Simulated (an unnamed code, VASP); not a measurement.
# BaTiO3 in two plane-wave programs, part 3 of 3

One calculation is typed for both programs; each brings its own data sets. How far apart do they land? The cell is taken from a series of runs on this material, whose earlier steps may have relaxed, scaled, displaced or heated it; both programs get it as it stands.

VASP 6.6.1 and the unnamed code.

So far: The starting structure; VASP: zone-centre phonons, PBEsol.

### 3. The unnamed code: zone-centre phonons, PBEsol

Level of this step: the unnamed code beside VASP: Kohn-Sham DFT, plane waves, PBEsol (unnamed code).

The unnamed code runs on its PAW soft_1 files.

The same cell, functional and mesh now go to the unnamed code, which takes its cutoff from its data sets.

Contents of input.yaml:

```yaml
crystal:
  lattice:
    - [3.9699201706, 0.0, 0.0]
    - [0.0, 3.9699201706, 0.0]
    - [0.0, 0.0, 4.2572309854]
  atoms:
    - { symbol: O, position: [0.5, 0.5, 0.0465189928] }
    - { symbol: O, position: [0.5, 0.0, 0.5220671991] }
    - { symbol: O, position: [0.0, 0.5, 0.5220671991] }
    - { symbol: Ti, position: [0.5, 0.5, 0.4687366304] }
    - { symbol: Ba, position: [0.0, 0.0, -0.0163900212] }
kpoints:
  mp_grid: { grid: [8, 8, 8] }
hamiltonian:
  xc: pbesol
  pseudopotentials: { kind: paw, paw: { folder: soft_1 }, xc_functional: pbe }
scf:
  occupations: { method: fixed }
output:
  eigenvalues: true
phonons:
  method: dfpt
  dielectric: true
  rigid_motions: translations
```

Started as:

```
$ dft run input.yaml --threads 4 --pin off --max-ram 16384MiB --backend cpu --events-out ev --progress --plain --runs-dir out
```

Numbers of over 12 decimals in the logs are rounded to 6 here.

The log of the run:

```text
Engine: dft, aarch64-unknown-linux-gnu
Pseudopotentials: kind: paw
Pseudopotential: O, paw, valence charge 6, recommended cutoff 420 eV (normal), soft_1/O.paw
Pseudopotential: Ti, paw, valence charge 12, recommended cutoff 420 eV (normal), soft_1/Ti.paw
Pseudopotential: Ba, paw, valence charge 10, recommended cutoff 420 eV (normal), soft_1/Ba.paw
Functional definition: PBEsol
  exchange = pbesol_x
  correlation = pbesol_c
Crystal: 5 atoms, lattice volume = 67.095 Å³
Basis set: ecut = 420 eV, 1311 PW (Γ), exchange–correlation on 54×54×60 points (8 copies of the dense FFT grid, shifted against one another)
Bands: 25, of which v1, the nominal top of the filled ones, is band 20 counted from 1 (19 counted from 0)
Symmetry: 8 space group operations
k-points: 260 of 512 (irreducible under 1 space group operation, time reversal used)
Non-local potential: O, projectors of the file, l = 0: 2, l = 1: 2, l = 2: 1
Non-local potential: Ti, projectors of the file, l = 0: 3, l = 1: 2, l = 2: 3, l = 3: 1
Non-local potential: Ba, projectors of the file, l = 0: 3, l = 1: 2, l = 2: 2, l = 3: 2
PAW form: soft (Blöchl's): semilocal exchange-correlation on the pseudo side does not see the compensation charge
PAW frozen core: O, regenerated for the run's functional, and the local potential with it (the file was generated under x = pbe(κ = 0.804, μ = 0.219515), c = pbe(β = 0.066725))
PAW frozen core: Ti, regenerated for the run's functional, and the local potential with it (the file was generated under x = pbe(κ = 0.804, μ = 0.219515), c = pbe(β = 0.066725))
PAW frozen core: Ba, regenerated for the run's functional, and the local potential with it (the file was generated under x = pbe(κ = 0.804, μ = 0.219515), c = pbe(β = 0.066725))
PAW one-centre angular grid: O, 110 points (default); XC on 64 Gauss nodes
PAW one-centre angular grid: Ti, 590 points (default); XC on 64 Gauss nodes
PAW one-centre angular grid: Ba, 194 points (default); XC on 64 Gauss nodes
Initial density: superposition of atomic densities (chi_scale 0.1, normalization cell, long waves kept (reshape's long-wave potential 0.00 eV rms))
Initial wavefunctions: pseudopotential atomic-orbital guess
Functional: x = pbesol(κ = 0.804, μ = 0.123457), c = pbesol(β = 0.046)
SCF iter   1: F=—  HF=-10028.019129 eV  |F-HF|=—  |Δ(HF+E_count)|=         —  Δρ=5.68e-2  dr2=2.03e0  ethr=3.10e-3  ⟨swp⟩=4.9  Hψ=25546  notcnv=0  defer=504
preconditioner: auto → Resta (q_TF=auto, 2.503 Å⁻¹)  ε∞=5.7  [insulator: Δε(μ)=1.960 eV  Ē_g=11.418 eV  n_scr=18 (ndim 8)  ℏωp=24.8 eV  f_vac=0.000  ε∞_Penn≈5.7]
SCF iter   2: F=—  HF=-10027.645862 eV  |F-HF|=—  |Δ(HF+E_count)|=   3.73e-1  Δρ=2.38e-2  dr2=5.29e-1  ethr=3.10e-3  ⟨swp⟩=2.4  Hψ=11894  notcnv=0  defer=318
SCF iter   3: F=—  HF=-10027.607965 eV  |F-HF|=—  |Δ(HF+E_count)|=   3.79e-2  Δρ=1.97e-2  dr2=2.41e-1  ethr=1.32e-3  ⟨swp⟩=2.4  Hψ=10621  notcnv=0  defer=496
SCF iter   4: F=—  HF=-10027.571410 eV  |F-HF|=—  |Δ(HF+E_count)|=   3.66e-2  Δρ=7.01e-3  dr2=4.03e-2  ethr=6.02e-4  ⟨swp⟩=2.0  Hψ=10193  notcnv=0  defer=475
SCF iter   5: F=—  HF=-10027.566608 eV  |F-HF|=—  |Δ(HF+E_count)|=   4.80e-3  Δρ=1.86e-3  dr2=2.17e-3  ethr=1.01e-4  ⟨swp⟩=2.4  Hψ=11000  notcnv=0  defer=749
SCF iter   6: F=—  HF=-10027.567173 eV  |F-HF|=—  |Δ(HF+E_count)|=   5.65e-4  Δρ=1.44e-3  dr2=1.15e-3  ethr=5.43e-6  ⟨swp⟩=2.0  Hψ=10832  notcnv=0  defer=774
SCF iter   7: F=—  HF=-10027.567031 eV  |F-HF|=—  |Δ(HF+E_count)|=   1.42e-4  Δρ=1.99e-4  dr2=1.75e-5  ethr=2.87e-6  ⟨swp⟩=2.0  Hψ=10156  notcnv=0  defer=775
SCF iter   8: F=—  HF=-10027.567045 eV  |F-HF|=—  |Δ(HF+E_count)|=   1.39e-5  Δρ=3.47e-5  dr2=8.42e-7  ethr=4.37e-8  ⟨swp⟩=2.0  Hψ=9558  notcnv=0  defer=265
SCF iter   9: F=—  HF=-10027.567047 eV  |F-HF|=—  |Δ(HF+E_count)|=   1.79e-6  Δρ=8.08e-6  dr2=6.07e-8  ethr=2.10e-9  ⟨swp⟩=2.6  Hψ=10996  notcnv=0  defer=260
SCF iter  10: F=—  HF=-10027.567047 eV  |F-HF|=—  |Δ(HF+E_count)|=   2.60e-8  Δρ=2.85e-6  dr2=7.72e-9  ethr=1.52e-10  ⟨swp⟩=2.2  Hψ=9026  notcnv=0  defer=260
SCF iter  11: F=—  HF=-10027.567047 eV  |F-HF|=—  |Δ(HF+E_count)|=  3.27e-11  Δρ=9.36e-7  dr2=6.10e-10  ethr=1.93e-11  ⟨swp⟩=2.4  Hψ=10998  notcnv=0  defer=260
SCF iter  12: F=-10027.567047 eV  HF=-10027.567047 eV  |F-HF|=9.09e-12  |Δ(HF+E_count)|=  1.15e-10  Δρ=1.59e-7  dr2=2.51e-11  ethr=1.00e-12  ⟨swp⟩=11.8  Hψ=40625  notcnv=0
SCF 1 converged in 12 iterations: F = -10027.567047 eV  dr2 = 2.51e-11
  greatest PAW one-centre occupation: 0.998 electrons in one spin orbital (limit 2), on the Ti atom at site 3 (counted from 0), in its partial waves of l = 0
DFPT response loops at Γ: preconditioner auto → Resta (q_TF=auto, 2.503 Å⁻¹)  ε∞=5.7 (no band partly filled); β = 1.00, the filter's whole step (`scf.mixing.beta` (0.50) is not read by the response loops at its default; to damp them type it under 1.00, their step now; it binds the ground state too); Broyden in place of MSR1
── the response to a field inside a basis, on 8×8×8 k-points: an SCF that follows is theirs, and a resumed run solves both again ──
Bands: 21, of which v1, the nominal top of the filled ones, is band 20 counted from 1 (19 counted from 0)
k-points: 40 of 512 (time reversal used)
Initial density: handed on by an earlier stage of this run
Initial wavefunctions: pseudopotential atomic-orbital guess (no wavefunctions were taken with the density)
Eigensolver: Dense (40 Hₖ)
SCF iter   1: F=—  HF=-10027.558220 eV  |F-HF|=—  |Δ(HF+E_count)|=         —  Δρ=3.18e-4  dr2=1.31e-5  ethr=1.00e-1
preconditioner: auto → Resta (q_TF=auto, 2.503 Å⁻¹)  ε∞=6.6  [insulator: Δε(μ)=2.059 eV  Ē_g=10.831 eV  n_scr=18 (ndim 8)  ℏωp=25.6 eV  f_vac=0.000  ε∞_Penn≈6.6]
SCF iter   2: F=—  HF=-10027.558223 eV  |F-HF|=—  |Δ(HF+E_count)|=   2.58e-6  Δρ=1.47e-4  dr2=7.02e-6  ethr=3.28e-8
SCF iter   3: F=—  HF=-10027.558224 eV  |F-HF|=—  |Δ(HF+E_count)|=   9.11e-7  Δρ=8.36e-5  dr2=1.65e-6  ethr=1.75e-8
SCF iter   4: F=-10027.558224 eV  HF=-10027.558224 eV  |F-HF|=1.05e-8  |Δ(HF+E_count)|=   8.98e-8  Δρ=1.18e-5  dr2=6.04e-8  ethr=4.13e-9
SCF 1 converged in 4 iterations: F = -10027.558224 eV  dr2 = 6.04e-8
DFPT response loops at Γ: preconditioner auto → none (the input reference at scf.mixing.eps_inf says where Resta's filter doesn't serve); β = 0.50; Broyden in place of MSR1
SCF converged after 12 iterations
Free energy (F): -10027.567047 eV
Harris-Foulkes:  -10027.567047 eV  (|F-HF|=9.09e-12)
Internal energy: -10027.567047 eV  (E = F + TS)
E sigma→0 (E₀):  -10027.567047 eV
Fermi energy:    9.773554 eV
--- Per-component energies (eV) ---
  E_band       = -169.518126
  E_kinetic    = 942.315322
  E_local      = -2271.573907  (includes V_loc(G=0)·N_el)
  E_nonlocal   = 310.745784
  E_hartree    = 869.359094
  E_xc         = -526.270720
  E_vxc        = -548.500911  (∫ρ·V_xc dr)
  E_paw        = -6595.007262  (= ΣΔE_a)
  E_vpaw       = -341.224854  (= ΣTr[D̂ρ^β])
  E_aug_tail   = 0.002201  (compensation charges beyond the density's cutoff)
  E_ewald      = -2757.534245
  E_core_change = 0.396686  (= ΣΔE_core)
  E_smearing   = -0.000000  (= −TS)
  E_closure    = -0.000000  (closes the sum)
  Σ components = -10027.567047   (vs F -10027.567047, Δ=0.00e0)
--- Band table (eV; the first three rows and the last of 260) ---
  k-point 0: bands = [... 16 lower, 8.3319, 8.6953, 9.1739, 9.1739, 11.5972, 12.3547, 12.3547, 13.8983, ... 1 higher]
  k-point 1: bands = [... 16 lower, 8.2337, 8.5128, 9.1588, 9.1588, 11.6104, 12.4883, 12.4883, 13.9167, ... 1 higher]
  k-point 2: bands = [... 16 lower, 8.0166, 8.1278, 9.1178, 9.1178, 11.6428, 12.8065, 12.8065, 13.9282, ... 1 higher]
  k-point 259: bands = [... 16 lower, 7.1328, 9.1926, 9.1926, 9.7736, 13.7515, 13.7515, 13.8923, 15.5880, ... 1 higher]
--- Phonons (Γ-DFPT): 9 representative perturbations + reference, on 260 of 512 k-points (Σ response iterations 30) ---
  k mesh reduced under 1 symmetry operation, with k and −k counted as one. Each operation leaves every solved perturbation unchanged. A smaller set is not considered because the run solves the response to a homogeneous field
  ASR residual: 1.480e-4 → 0.000e0 eV/Å²; symmetrization residual: 2.552e-5 eV/Å²
  ASR residual per site (eV/Å²): 1.48e-4 8.24e-5 8.24e-5 2.40e-5 3.22e-5
  Γ frequencies (cm⁻¹): -109.45 -109.45 0.00 0.00 0.00 134.98 151.91 151.91 262.06 285.41 285.41 378.09 445.95 445.95 593.11
  ε∞ (high-frequency dielectric tensor):
        6.110820     0.000000     0.000000
        0.000000     6.110820     0.000000
        0.000000     0.000000     5.080381
  softest optical mode at Γ: -109.45 cm⁻¹; the repairs (sum rule, projections) moved no ω² at Γ by more than (3.00 cm⁻¹)²
  Born effective charges Z* (e; rows j = field, columns β = displacement):
    site 0:
        -1.88172   -0.00000   -0.00000
         0.00000   -1.88172    0.00000
        -0.00000   -0.00000   -3.88862
    site 1:
        -2.09210   -0.00000   -0.00000
        -0.00000   -5.45305   -0.00000
        -0.00000   -0.00000   -1.83737
    site 2:
        -5.45305   -0.00000   -0.00000
        -0.00000   -2.09210   -0.00000
        -0.00000   -0.00000   -1.83737
    site 3:
         6.72376    0.00000    0.00000
         0.00000    6.72376    0.00000
         0.00000    0.00000    4.61708
    site 4:
         2.70311    0.00000    0.00000
         0.00000    2.70311    0.00000
         0.00000    0.00000    2.94628
  Z* charge neutrality: 1.288e-3 e pre-enforcement
  solved inside a basis spanned on kpoints, on 8×8×8 k-points, its susceptibility summed on 10×10×10: ε∞ is read to err by 2.3e-2, Z* by 3.1e-2 e (field_mesh: kpoints solves on kpoints); Z* is corrected for what the basis lacks
  optical modes at Γ without the LO–TO term, one row a degenerate level:
      ω (cm⁻¹)  modes    IR ((D/Å)²/amu)
       -109.45      2           142.5952
        134.98      1             5.9226
        151.91      2             3.5307
        262.06      1             0.0000
        285.41      2             2.6824
        378.09      1            15.2274
[...]
optical modes at Γ + LO–TO along q̂ = [1.0000, 0.0000, 0.0000]:
      ω (cm⁻¹)  modes    IR ((D/Å)²/amu)
[...]
optical modes at Γ + LO–TO along q̂ = [0.0000, 1.0000, 0.0000]:
      ω (cm⁻¹)  modes    IR ((D/Å)²/amu)
[...]
optical modes at Γ + LO–TO along q̂ = [0.0000, 0.0000, 1.0000]:
      ω (cm⁻¹)  modes    IR ((D/Å)²/amu)
       -109.45      2           142.5952
        151.91      2             3.5307
        185.06      1             1.0396
        262.06      1             0.0000
        285.41      2             2.6824
        445.95      2             5.8198
        446.06      1             4.2701
        741.96      1            37.9646
```

Run time: 3 min. Hardware: 4 threads of Arm Neoverse V1, shared host; peak memory 2.2 GiB.

### 4. Comparison

Known differences besides the potentials themselves: fixed occupations in the unnamed code, narrow Gaussian smearing in VASP; VASP's response is taken on the typed mesh, the unnamed code refines its own for the field response alone; the cutoff is 420 eV in the unnamed code and 600 eV in VASP; the unnamed code makes its cores anew for this functional, VASP keeps those of its PBE data sets. Total energies have different zeros and are not compared.

The two programs side by side:

```csv
quantity,unnamed code,VASP,difference
ε∞ xx,6.11,6.15,-0.58 %
ε∞ yy,6.11,6.15,-0.58 %
ε∞ zz,5.08,5.09,-0.14 %
Born charge of O1 (mean of the diagonal) (e),-2.55,-2.54,-0.01
Born charge of Ti4 (mean of the diagonal) (e),6.02,6.05,-0.02
Born charge of Ba5 (mean of the diagonal) (e),2.78,2.76,+0.02
"optical mode 1 to 2 (imaginary, printed as negative) (cm⁻¹)",-109.5,-91.3,-18.2
optical mode 3 (cm⁻¹),135.0,147.0,-8.20 %
optical mode 4 to 5 (cm⁻¹),151.9,161.9,-6.17 %
optical mode 6 (cm⁻¹),262.1,270.0,-2.93 %
optical mode 7 to 8 (cm⁻¹),285.4,293.4,-2.73 %
optical mode 9 (cm⁻¹),378.1,381.6,-0.92 %
optical mode 10 to 11 (cm⁻¹),445.9,449.7,-0.83 %
optical mode 12 (cm⁻¹),593.1,602.7,-1.60 %
```

Modes are paired by rising frequency, not by their patterns, so a pair may set unlike modes beside each other; they are those without the splitting of longitudinal modes.

### 5. Results

```
r.m.s. difference of the optical zone-centre modes, each program's sorted by frequency (zone-centre phonons, PBEsol) : 11 cm⁻¹
difference in optical mode 3 (zone-centre phonons, PBEsol)                                                           : -8.2 %
```

What this shows: The r.m.s. difference of the optical zone-centre modes, each program's sorted by frequency is 11 cm⁻¹ (zone-centre phonons, PBEsol). Among the rows given in per cent, the largest difference of the zone-centre phonons, PBEsol pair is in optical mode 3, -8.2 %. What causes the difference of the zone-centre phonons, PBEsol pair stays open here. Such differences can come from data sets, numerical settings and the points named under the comparisons, not from the functional's error against experiment.

[Lines on the potential files, build, host, timing and source positions are cut from VASP's logs without a mark.]

[Logs are printed without paths, hosts, clocks, repeated set-up lines and the standing remarks that a program may print on its own settings, such as how far it seeks lower states.]

[Hosts, paths, dates, database ids (printed as entryN), source tags and the programs' standing remarks are cut or masked in the printed files.]

[VASP runs that did not converge can be left out without a line of their own.]
